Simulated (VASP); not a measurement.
# Si in VASP: notebook

The runs below take Si through single point, relaxation of the atoms, with PBE.

Program: VASP 6.6.1. These are calculated values, not measurements. Logs are shortened: lines on timing, memory, paths and dates and some standing lists are left out, and cuts for length are marked.

## (1) The cell of the first run

The cell holds a slab with vacuum, 4 atoms: a = 3.868 Å, b = 3.868 Å, c = 18.102 Å, α = 90.00°, β = 90.00°, γ = 90.00°.

## (2) Single point, PBE

Contents of INCAR:

```
SYSTEM = Si
PREC = Accurate
ENCUT = 520
EDIFF = 1E-7
ISMEAR = 0
SIGMA = 0.05
LREAL = .FALSE.
LASPH = .TRUE.
NELM = 100
ALGO = Normal
ISIF = 2
LWAVE = .FALSE.
LCHARG = .FALSE.
LDIPOL = .TRUE.
IDIPOL = 3
DIPOL = 0.5 0.5 0.501
GGA = PE
NBANDS = 16
```

Contents of KPOINTS:

```
regular mesh
0
G
  7 7 1
  0 0 0
```

Contents of POSCAR:

```
Si
1.0
    3.8675355701      0.0000000000      0.0000000000
    0.0000000000      3.8675355701      0.0000000000
    0.0000000000      0.0000000000     18.1021409422
Si
4
Direct
    0.0000000000      0.5000000000      0.3866945917
    0.0000000000      0.0000000000      0.4622315306
    0.5000000000      0.0000000000      0.5397435295
    0.5000000000      0.5000000000      0.6138232487
```

Potentials or basis: VASP PAW PBE potentials, release 64 (Si).

On the command line:

```
$ cat potpaw_PBE.64/Si/POTCAR > POTCAR
$ mpirun -np 1 vasp_std > vasp.out
```

OUTCAR:

```text
SYSTEM = Si
   PREC = Accurate
   ENCUT = 520
   EDIFF = 1E-7
   ISMEAR = 0
   LREAL = .FALSE.
   LASPH = .TRUE.
   NELM = 100
   ISIF = 2
   GGA = PE

 ion  position               nearest neighbor table
   1  0.000  0.500  0.387-   2 2.37   2 2.37
   2  0.000  0.000  0.462-   1 2.37   1 2.37   3 2.39   3 2.39
   3  0.500  0.000  0.540-   4 2.35   4 2.35   2 2.39   2 2.39
   4  0.500  0.500  0.614-   3 2.35   3 2.35

  LATTYP: Found a simple tetragonal cell.
 ALAT       =     3.8675355701
 C/A-ratio  =     4.6805363814

  Lattice vectors:

 A1 = (   3.8675355701,   0.0000000000,   0.0000000000)
 A2 = (   0.0000000000,   3.8675355701,   0.0000000000)
 A3 = (   0.0000000000,   0.0000000000,  18.1021409422)

Analysis of symmetry for initial positions (statically):
=====================================================================
 Subroutine PRICEL returns:
 Original cell was already a primitive cell.

 Routine SETGRP: Setting up the symmetry group for a
 simple tetragonal supercell.

 Subroutine GETGRP returns: Found  4 space group operations
 (whereof  4 operations were pure point group operations)
 out of a pool of 16 trial point group operations.

The static configuration has the point symmetry C_2v.

Analysis of symmetry for dynamics (positions and initial velocities):
=====================================================================
 Subroutine PRICEL returns:
 Original cell was already a primitive cell.

 Routine SETGRP: Setting up the symmetry group for a
 simple tetragonal supercell.

 Subroutine GETGRP returns: Found  4 space group operations
 (whereof  4 operations were pure point group operations)
 out of a pool of 16 trial point group operations.

The dynamic configuration has the point symmetry C_2v.

 Subroutine INISYM returns: Found  4 space group operations
 (whereof  4 operations are pure point group operations),
 and found     1 'primitive' translations

----------------------------------------------------------------------------------------

                                     Primitive cell

  volume of cell :     270.7688

  direct lattice vectors                    reciprocal lattice vectors
     3.867535570  0.000000000  0.000000000     0.258562586  0.000000000  0.000000000
     0.000000000  3.867535570  0.000000000     0.000000000  0.258562586  0.000000000
     0.000000000  0.000000000 18.102140942     0.000000000  0.000000000  0.055242085

  length of vectors
     3.867535570  3.867535570 18.102140942     0.258562586  0.258562586  0.055242085

  position of ions in fractional coordinates (direct lattice)
     0.000000000  0.500000000  0.386694592
     0.000000000  0.000000000  0.462231531
     0.500000000  0.000000000  0.539743530
     0.500000000  0.500000000  0.613823249

  ion indices of the primitive-cell ions
   primitive index   ion index
                 1           1
                 2           2
                 3           3
                 4           4

----------------------------------------------------------------------------------------

 KPOINTS: regular mesh

Automatic generation of k-mesh.
 Grid dimensions read from file:
 generate k-points for:    7    7    1

 Generating k-lattice:

  Cartesian coordinates                     Fractional coordinates (reciprocal lattice)
     0.036937512  0.000000000  0.000000000     0.142857143  0.000000000  0.000000000
     0.000000000  0.036937512  0.000000000     0.000000000  0.142857143  0.000000000
     0.000000000  0.000000000  0.055242085     0.000000000  0.000000000  1.000000000

  Length of vectors
     0.036937512  0.036937512  0.055242085

  Shift w.r.t. Gamma in fractional coordinates (k-lattice)
     0.000000000  0.000000000  0.000000000

 Subroutine IBZKPT returns following result:
 ===========================================

 Found     16 irreducible k-points:

 Following reciprocal coordinates:
            Coordinates               Weight
  0.000000  0.000000  0.000000      1.000000
  0.142857  0.000000  0.000000      2.000000
  0.000000  0.142857  0.000000      2.000000
  0.285714  0.000000  0.000000      2.000000
  0.000000  0.285714  0.000000      2.000000
  0.428571  0.000000  0.000000      2.000000
[... 8 lines left out ...]
 -0.285714  0.428571  0.000000      4.000000
  0.428571  0.428571  0.000000      4.000000
   k-points           NKPTS =     16   k-points in BZ     NKDIM =     16   number of bands    NBANDS=     16
   number of dos      NEDOS =    301   number of ions     NIONS =      4
   total plane-waves  NPLWV = 126000
   dimension x,y,z NGX =    30 NGY =   30 NGZ =  140
   dimension x,y,z NGXF=    60 NGYF=   60 NGZF=  280
   ions per type =               4
   NGX,Y,Z   is equivalent  to a cutoff of  12.90, 12.90, 12.86 a.u.
   NGXF,Y,Z  is equivalent  to a cutoff of  25.79, 25.79, 25.71 a.u.
 SYSTEM =  Si
   PREC   = accura    normal or accurate (medium, high low for compatibility)
   ISTART =      0    job   : 0-new  1-cont  2-samecut
   ICHARG =      2    charge: 1-file 2-atom 10-const
   ISPIN  =      1    spin polarized calculation?
   LNONCOLLINEAR =      F non collinear calculations
   LSORBIT =      F    spin-orbit coupling
   LASPH  =      T    aspherical Exc in radial PAW
   ENCUT  =  520.0 eV  38.22 Ry    6.18 a.u.   7.19  7.19 33.66*2*pi/ulx,y,z
   NELM   =    100;   NELMIN=  2; NELMDL= -5     # of ELM steps
   EDIFF  = 0.1E-06   stopping-criterion for ELM
   LREAL  =      F    real-space projection
   EDIFFG = 0.1E-05   stopping-criterion for IOM
   NSW    =      0    number of steps for IOM
   IBRION =     -1    ionic relax: 0-MD 1-quasi-New 2-CG
   NFREE  =      0    steps in history (QN), initial steepest desc. (CG)
   ISIF   =      2    stress and relaxation
   ISYM   =      2    0-nonsym 1-usesym 2-fastsym
   POTIM  = 0.5000    time-step for ionic-motion
   TEBEG  =    0.0;   TEEND  =   0.0 temperature during run
   PSTRESS=    0.0 pullay stress
   NELECT =      16.0000    total number of electrons
   NUPDOWN=      -1.0000    fix difference up-down
   EMIN   =  10.00;   EMAX   =-10.00  energy-range for DOS
   EFERMI =   0.00;   METHOD = LEGACY
   ISMEAR =     0;   SIGMA  =   0.05  broadening in eV -4-tet -1-fermi 0-gaus
   EFERMI_NEDOS =   21; number of points for ismear=-14 and -15
   IALGO  =     38    algorithm
   IMIX   =      4    mixing-type and parameters
     AMIX     =   0.40;   BMIX     =  1.00
     AMIX_MAG =   1.60;   BMIX_MAG =  1.00
  volume/ion in A,a.u.               =      67.69       456.81
  Fermi-wavevector in a.u.,A,eV,Ry     =   0.637649  1.204983  5.532085  0.406597
  Thomas-Fermi vector in A             =   1.702726
   LORBIT       =      0    0 simple, 1 ext, 2 COOP (PROOUT), +10 PAW based schemes
   GGA     = PE    functional components
   LHFCALC =     F    Hartree Fock is set to
   AEXX    =    0.0000 exact exchange contribution
   IVDW    =     0    specifies the selected vdW correction
   LEPSILON=     F    determine dielectric tensor
   LRPA    =     F    only Hartree local field effects (RPA)
 non-spin polarized calculation
 Gauss-broadening in eV      SIGMA  =   0.05
  energy-cutoff  :      520.00
  volume of cell :      270.77
 maximum number of plane-waves:      7324
 NGX is ok and might be reduce to    30
   NGX = 15   NGY = 15   NGZ = 67

 dipolmoment           0.000000      0.000000      0.000237 electrons x Angstroem

 number of electron      15.9999999 magnetization

 dipolmoment           0.000000      0.000000     -0.001104 electrons x Angstroem

 Free energy of the ion-electron system (eV)
  ---------------------------------------------------
  ext. energy  EPLUGINS =         0.00000000
  ---------------------------------------------------
  free energy    TOTEN  =       -18.00659018 eV

  energy without entropy =      -18.00151060  energy(sigma->0) =      -18.00405039

 E-fermi :  -2.0673     XC(G=0):  -3.8551

 val. band max:       -2.1017506701   @ k =   0.0000   0.4286   0.0000
 cond. band min:      -2.0558196920   @ k =   0.4286   0.2857   0.0000
 fundamental gap:      0.0459309781
 Fermi energy:        -2.0672990991

 k-point     1 :       0.0000    0.0000    0.0000
  band No.  band energies     occupation
      1     -12.7804      2.00000
      2     -10.6379      2.00000
      3      -7.3904      2.00000
      4      -3.9286      2.00000
      5      -3.7292      2.00000
      6      -3.6302      2.00000
[... 8 lines left out ...]
     15       2.8382      0.00000
     16       3.0683      0.00000

 k-point     2 :       0.1429    0.0000    0.0000
  band No.  band energies     occupation
      1     -12.6221      2.00000
      2     -10.5918      2.00000
      3      -7.2988      2.00000
      4      -4.9714      2.00000
      5      -3.8160      2.00000
      6      -3.1772      2.00000
[... 8 lines left out ...]
     15       3.0028      0.00000
     16       3.2960      0.00000

 k-point     3 :       0.0000    0.1429    0.0000
  band No.  band energies     occupation
      1     -12.6137      2.00000
      2     -10.4523      2.00000
      3      -7.5660      2.00000
      4      -4.6550      2.00000
      5      -4.3341      2.00000
      6      -3.6135      2.00000
[... 8 lines left out ...]
     15       3.2073      0.00000
     16       3.2932      0.00000

 k-point     4 :       0.2857    0.0000    0.0000
  band No.  band energies     occupation
      1     -12.1678      2.00000
      2     -10.5642      2.00000
      3      -7.1056      2.00000
      4      -6.3123      2.00000
      5      -3.5062      2.00000
      6      -3.0679      2.00000
[... 8 lines left out ...]
     15       3.5539      0.00000
     16       3.7694      0.00000

 k-point     5 :       0.0000    0.2857    0.0000
  band No.  band energies     occupation
      1     -12.1391      2.00000
      2      -9.9044      2.00000
      3      -8.3446      2.00000
      4      -5.9858      2.00000
      5      -5.0143      2.00000
      6      -3.3102      2.00000
[... 8 lines left out ...]
     15       3.6542      0.00000
     16       3.7359      0.00000

 k-point     6 :       0.4286    0.0000    0.0000
  band No.  band energies     occupation
      1     -11.5027      2.00000
      2     -10.8517      2.00000
      3      -7.0340      2.00000
      4      -6.9704      2.00000
      5      -3.5030      2.00000
      6      -3.1326      2.00000
[... 8 lines left out ...]
     15       3.4112      0.00000
     16       4.1516      0.00000
[... 115 lines left out ...]
 k-point    13 :       0.2857    0.2857    0.0000
  band No.  band energies     occupation
      1     -11.5102      2.00000
      2      -9.8269      2.00000
      3      -7.9034      2.00000
      4      -6.4580      2.00000
      5      -5.0646      2.00000
      6      -4.8151      2.00000
[... 8 lines left out ...]
     15       4.1557      0.00000
     16       4.2454      0.00000

 k-point    14 :       0.4286    0.2857    0.0000
  band No.  band energies     occupation
      1     -10.8190      2.00000
      2     -10.1312      2.00000
      3      -7.5089      2.00000
      4      -7.1158      2.00000
      5      -5.0878      2.00000
      6      -4.9264      2.00000
[... 8 lines left out ...]
     15       4.3804      0.00000
     16       4.8063      0.00000

 k-point    15 :      -0.2857    0.4286    0.0000
  band No.  band energies     occupation
      1     -10.8528      2.00000
      2      -8.9519      2.00000
      3      -8.8882      2.00000
      4      -7.6482      2.00000
      5      -4.9789      2.00000
      6      -4.4602      2.00000
[... 8 lines left out ...]
     15       4.0058      0.00000
     16       4.5963      0.00000

 k-point    16 :       0.4286    0.4286    0.0000
  band No.  band energies     occupation
      1     -10.0877      2.00000
      2      -9.2758      2.00000
      3      -8.4787      2.00000
      4      -8.0845      2.00000
      5      -5.1172      2.00000
      6      -4.7549      2.00000
[... 8 lines left out ...]
     15       3.9731      0.00000
     16       4.6197      0.00000

------------------------ aborting loop because EDIFF is reached ----------------------------------------

 vacuum level on the upper side and lower side of the slab       (xc-potential included)        -0.090        -0.082

  FORCE on cell =-STRESS in cart. coord.  units (eV):
  Direction    XX          YY          ZZ          XY          YZ          ZX
  --------------------------------------------------------------------------------------
  -------------------------------------------------------------------------------------
  Total       -2.9435604     -1.2311531     -0.2409951      0.0000000      0.0000000      0.0000000
  in kB      -17.4174655     -7.2849081     -1.4260022      0.0000000      0.0000000      0.0000000
  external PRESSURE =      -8.7094586 kB  Pullay stress =       0.0000000 kB

 VOLUME and BASIS-vectors are now :
 -----------------------------------------------------------------------------
  energy-cutoff  :      520.00
  volume of cell :      270.77
      direct lattice vectors                 reciprocal lattice vectors
     3.867535570  0.000000000  0.000000000     0.258562586  0.000000000  0.000000000
     0.000000000  3.867535570  0.000000000     0.000000000  0.258562586  0.000000000
     0.000000000  0.000000000 18.102140942     0.000000000  0.000000000  0.055242085

 POSITION                                       TOTAL-FORCE (eV/Angst)
 -----------------------------------------------------------------------------------
      0.00000      1.93377      7.00000         0.000000      0.000000      0.158698
      0.00000      0.00000      8.36738         0.000000      0.000000     -0.151687
      1.93377      0.00000      9.77051         0.000000      0.000000     -0.002112
      1.93377      1.93377     11.11151         0.000000      0.000000     -0.004900
 -----------------------------------------------------------------------------------
    total drift:                               -0.000000      0.000000      0.000015

  FREE ENERGIE OF THE ION-ELECTRON SYSTEM (eV)
  ---------------------------------------------------
  free  energy   TOTEN  =       -18.0065901764 eV

  energy  without entropy=      -18.0015105996  energy(sigma->0) =      -18.00405039

 vacuum level on the upper side and lower side of the slab         3.210         3.216
```

It took 2.1 min on 1 thread of Intel Xeon 6975P-C, shared host; peak memory 0.35 GiB.

Results:

```
Free energy            : -18.0066 eV
Largest force          : 0.159 eV/Å
Band gap on the k mesh : zero (band 8 reaches -1.57 eV, above the bottom of band 9 at -2.23 eV)
```

Forces in eV/Å, atoms in the order of the input:
```
Si   0.000  0.000  0.159
Si   0.000  0.000 -0.152
Si   0.000  0.000 -0.002
Si   0.000  0.000 -0.005
```

Levels at points of the mesh, in eV from the Fermi level:
| k point | band 4 | band 5 | band 6 | band 7 | band 8 | band 9 | band 10 | band 11 | band 12 | band 13 |
| --- | --- | --- | --- | --- | --- | --- | --- | --- | --- | --- |
| (0.00, 0.00, 0.00) | -1.86 | -1.66 | -1.56 | -0.48 | 0.47 | 1.39 | 1.84 | 2.02 | 2.99 | 3.34 |

## (3) Relaxation of the atoms, PBE

Contents of INCAR:

```
SYSTEM = Si
  PREC = Accurate
  ENCUT = 520
  EDIFF = 1E-6
  ISMEAR = 0
  SIGMA = 0.05
  LREAL = .FALSE.
  LASPH = .TRUE.
  NELM = 80
  ALGO = Normal
  ISIF = 2
  LWAVE = .FALSE.
  LCHARG = .FALSE.
  LDIPOL = .TRUE.
  IDIPOL = 3
  DIPOL = 0.5 0.5 0.500
  GGA = PE
  IBRION = 2
  NSW = 70
  EDIFFG = -0.03
```

KPOINTS is that of step 2.

Contents of POSCAR:

```
Si
1.0
    3.8675355701      0.0000000000      0.0000000000
    0.0000000000      3.8675355701      0.0000000000
    0.0000000000      0.0000000000     18.1021409422
Si
4
Selective dynamics
Direct
    0.0000000000      0.5000000000      0.3866945917  F F F
    0.0000000000      0.0000000000      0.4622315306  F F F
    0.5000000000      0.0000000000      0.5377684694  T T T
    0.5000000000      0.5000000000      0.6133054083  T T T
```

Potentials or basis: VASP PAW PBE potentials, release 64 (Si).

On the command line:

```
$ cat potpaw_PBE.64/Si/POTCAR > POTCAR
$ mpirun -np 1 vasp_std > vasp.out
```

Wall time 3 min (1 thread of Intel Xeon 6975P-C, shared host); peak memory 0.36 GiB.

Results (log left out):

| Property | Result |
| --- | --- |
| Free energy | -18.0065 eV |
| Energy gained by relaxing | 1.2 meV/atom |
| Ionic steps | 5 |
| Band gap on the k mesh | zero (band 8 reaches -1.57 eV, above the bottom of band 9 at -2.22 eV) |

The path:
```csv
step,energy change (eV),largest force on free atoms (eV/Å),pressure (GPa)
1,0.0000,0.3141,-0.82
2,-0.0038,0.1207,-0.80
3,-0.0043,0.0535,-0.79
4,-0.0044,0.0453,-0.80
5,-0.0048,0.0205,-0.83
```

Final structure:
```
Si
1.0
     3.86754    0.00000    0.00000
     0.00000    3.86754    0.00000
     0.00000    0.00000   18.10214
Si
4
Direct
  0.00000 0.50000 0.38669
  0.00000 0.00000 0.46223
  0.50000 0.00000 0.53941
  0.50000 0.50000 0.61334
```

Levels at points of the mesh, in eV from the Fermi level:
| k point | band 4 | band 5 | band 6 | band 7 | band 8 | band 9 | band 10 | band 11 | band 12 |
| --- | --- | --- | --- | --- | --- | --- | --- | --- | --- |
| (0.00, 0.00, 0.00) | -1.88 | -1.68 | -1.56 | -0.49 | 0.47 | 1.39 | 1.82 | 2.01 | 2.99 |

## (4) Relaxation of the atoms, PBE

Contents of INCAR:

```
SYSTEM = Si
PREC = Accurate ; ENCUT = 520
EDIFF = 1E-6 ; ISMEAR = 0
SIGMA = 0.05 ; LREAL = .False.
LASPH = .True. ; NELM = 60
ALGO = Normal ; ISIF = 2
LWAVE = .False. ; LCHARG = .False.
LDIPOL = .True. ; IDIPOL = 3
DIPOL = 0.5 0.5 0.500 ; GGA = PE
IBRION = 2 ; NSW = 70
EDIFFG = -0.03 ; LUSENCCL = .False.
```

Contents of KPOINTS:

```
regular mesh
0
Gamma
  7 5 1
  0 0 0
```

Contents of POSCAR:

```
Si
1.0
    3.8675355695      0.0000000000      0.0000000000
    0.0000000000      5.4695212554      0.0000000000
    0.0000000000      0.0000000000     17.8675355695
Si
6
Selective dynamics
Direct
    0.5000000000      0.0000000000      0.3917719919  F F F
    0.0000000000      0.2500000000      0.3917719919  F F F
    0.0000000000      0.5000000000      0.5000000000  T T T
    0.5000000000      0.7500000000      0.5000000000  T T T
    0.5000000000      0.0000000000      0.6082280081  T T T
    0.0000000000      0.2500000000      0.6082280081  T T T
```

On the command line:

```
$ cat potpaw_PBE.64/Si/POTCAR > POTCAR
$ mpirun -np 1 vasp_std > vasp.out
```

Run time: 4.3 min. Hardware: 1 × NVIDIA H100 80GB with 1 thread of AMD EPYC 7R13 (Zen 3), shared host; peak memory 1.4 GiB.

The run converged. Its results:

| Property | Result |
| --- | --- |
| Free energy | -28.4092 eV |
| Energy gained by relaxing | 9.7 meV/atom |
| Ionic steps | 14 |
| Band gap on the k mesh | zero (band 12 reaches -1.28 eV, above the bottom of band 13 at -1.56 eV) |

The path:
```csv
step,energy change (eV),largest force on free atoms (eV/Å),pressure (GPa)
1,0.0000,0.6350,-0.76
2,-0.0277,0.2976,-0.66
3,-0.0332,0.2413,-0.58
4,-0.0393,0.1643,-0.51
5,-0.0422,0.1652,-0.43
6,-0.0457,0.1094,-0.37
7,-0.0475,0.1741,-0.31
8,-0.0504,0.1481,-0.26
9,-0.0563,0.0682,-0.11
10,-0.0534,0.1605,0.20
11,-0.0578,0.0391,-0.01
12,-0.0578,0.0439,0.01
13,-0.0579,0.0350,0.03
14,-0.0580,0.0034,0.02
```

Final structure:
```yaml
crystal:
  lattice:
    - [3.86754, 0.00000, 0.00000]
    - [0.00000, 5.46952, 0.00000]
    - [0.00000, 0.00000, 17.86754]
  atoms:
    - { symbol: Si, position: [0.50000, 0.00000, 0.39177] }
    - { symbol: Si, position: [0.00000, 0.25000, 0.39177] }
    - { symbol: Si, position: [0.00000, 0.50262, 0.49740] }
    - { symbol: Si, position: [0.50000, 0.74738, 0.49740] }
    - { symbol: Si, position: [0.50000, 0.00987, 0.60017] }
    - { symbol: Si, position: [0.00000, 0.24013, 0.60017] }
```

Levels at points of the mesh, in eV from the Fermi level:
```tsv
k point	band 8	band 9	band 10	band 11	band 12	band 13	band 14	band 15	band 16
(0.00, 0.00, 0.00)	-2.45	-1.24	-0.70	-0.48	-0.31	0.27	1.20	2.05	2.52
```

## (5) Summary

| task | cell | k mesh | atoms held fixed (from 0) | gap on the mesh (eV) |
| --- | --- | --- | --- | --- |
| single point | a = 3.868, b = 3.868, c = 18.102 Å, 4 atoms | 7 × 7 × 1 | - | none |
| relaxation of the atoms | atoms relaxed from a = 3.868, b = 3.868, c = 18.102 Å, 4 atoms | 7 × 7 × 1 | [0, 1] | none |
| relaxation of the atoms | atoms relaxed from a = 3.868, b = 5.470, c = 17.868 Å, 6 atoms | 7 × 5 × 1 | [0, 1] | none |

Alike in all rows: level PBE; potentials or basis VASP PAW PBE potentials, release 64 (Si); no spin polarisation; cutoff (eV) 520; smearing gaussian 0.05 eV.

Total energies depend on the potentials used, so only differences within one code and one set of settings carry meaning.
